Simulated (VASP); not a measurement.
# Al2Cu (Khatyrkite): pressure against volume, fitted and tested on a withheld row

System: Al2Cu (Khatyrkite), 4 Al and 2 Cu in the cell, space group I4/mcm. From the study “Al2Cu (Khatyrkite): structure and properties in VASP”.

Method: LDA; plane waves and PAW (Al, Cu) (VASP 6.6.1). Settings shared by all rows: PAW datasets (Al, Cu), PAW release LDA 64, 6×6×6 k-mesh, ENCUT 400 eV, ISMEAR 1, SIGMA 0.2 eV. The k-sampling is coarse for a metal, so the Fermi level, pressures and the shape of the cell carry errors. No search among competing phases was made, and a listed structure need not be the one stable at ambient conditions. All values are for a static lattice at zero temperature.

Each row is one run; the cell is scaled evenly and the fractional positions agree within 0.0002.

The table, with one value held back:

```tsv
volume (Å³/atom)	pressure (GPa)
13.202	8.23
13.483	5.18
13.764	?
14.045	-0.06
14.326	-2.27
14.607	-4.23
14.888	-5.99
```

**Question.** Choose a law, fit it, and give the withheld pressure (volume = 13.764 Å³/atom).

**Law.** The bulk modulus is B = −dP/d ln V, and it changes with volume, so the pressure is fitted as a parabola in u = ln(V/14.045). In symbols, P = c0 + c1 u + c2 u², with pressure in GPa.

**Fit.** Least squares on 6 rows gives c0 = -0.052641, c1 = -117.271 and c2 = 266.686.

```tsv
volume (Å³/atom)	u	computed	fit	computed − fit
13.202	-0.061898	8.23	8.228	0.002
13.483	-0.040837	5.18	5.181	-0.001
14.045	0	-0.06	-0.053	-0.007
14.326	0.01981	-2.27	-2.271	0.001
14.607	0.039234	-4.23	-4.243	0.013
14.888	0.058289	-5.99	-5.982	-0.008
```

At V = 14.045, where u = 0, the slope gives B = −dP/d ln V = 117 GPa. The fit crosses zero pressure at u = -4.5e-4, V = 14.04 Å³/atom.

Shape and fractional positions are held, so this modulus can lie above that of a cell free to relax.

**Prediction.** At volume = 13.764 Å³/atom, u = -0.02021, so the law predicts 2.426 GPa. The computed value is 2.48 GPa, 0.054 above the prediction (2.2 % of it). The row lies between fitted rows, so this is an interpolation. The miss is 7.6 times the rms residual of the fit, 0.007.

Wall times in the study that this comes from, which may hold more runs than are used here (VASP, SCF, LDA, Al2Cu, 6 atoms, k-mesh 6×6×6, cutoff 400 eV): 7 runs, 11 to 12 s each, on 4 MPI ranks of Intel Xeon Platinum 8259CL at 2.50GHz (Skylake/Cascade Lake), shared host.

[Lines on the potential files, build, host, timing and source positions are cut from VASP's logs without a mark.]

[Logs are printed without paths, hosts, clocks, repeated set-up lines and the standing remarks that a program may print on its own settings, such as how far it seeks lower states.]

[Hosts, paths, dates, database ids (printed as entryN), source tags and the programs' standing remarks are cut or masked in the printed files.]

[A measured line is paired with the nearest computed mode of its activity, which favours agreement.]

[In band tables of VASP the shares of atoms and orbitals are scaled to a sum of 1 inside the atoms' spheres.]
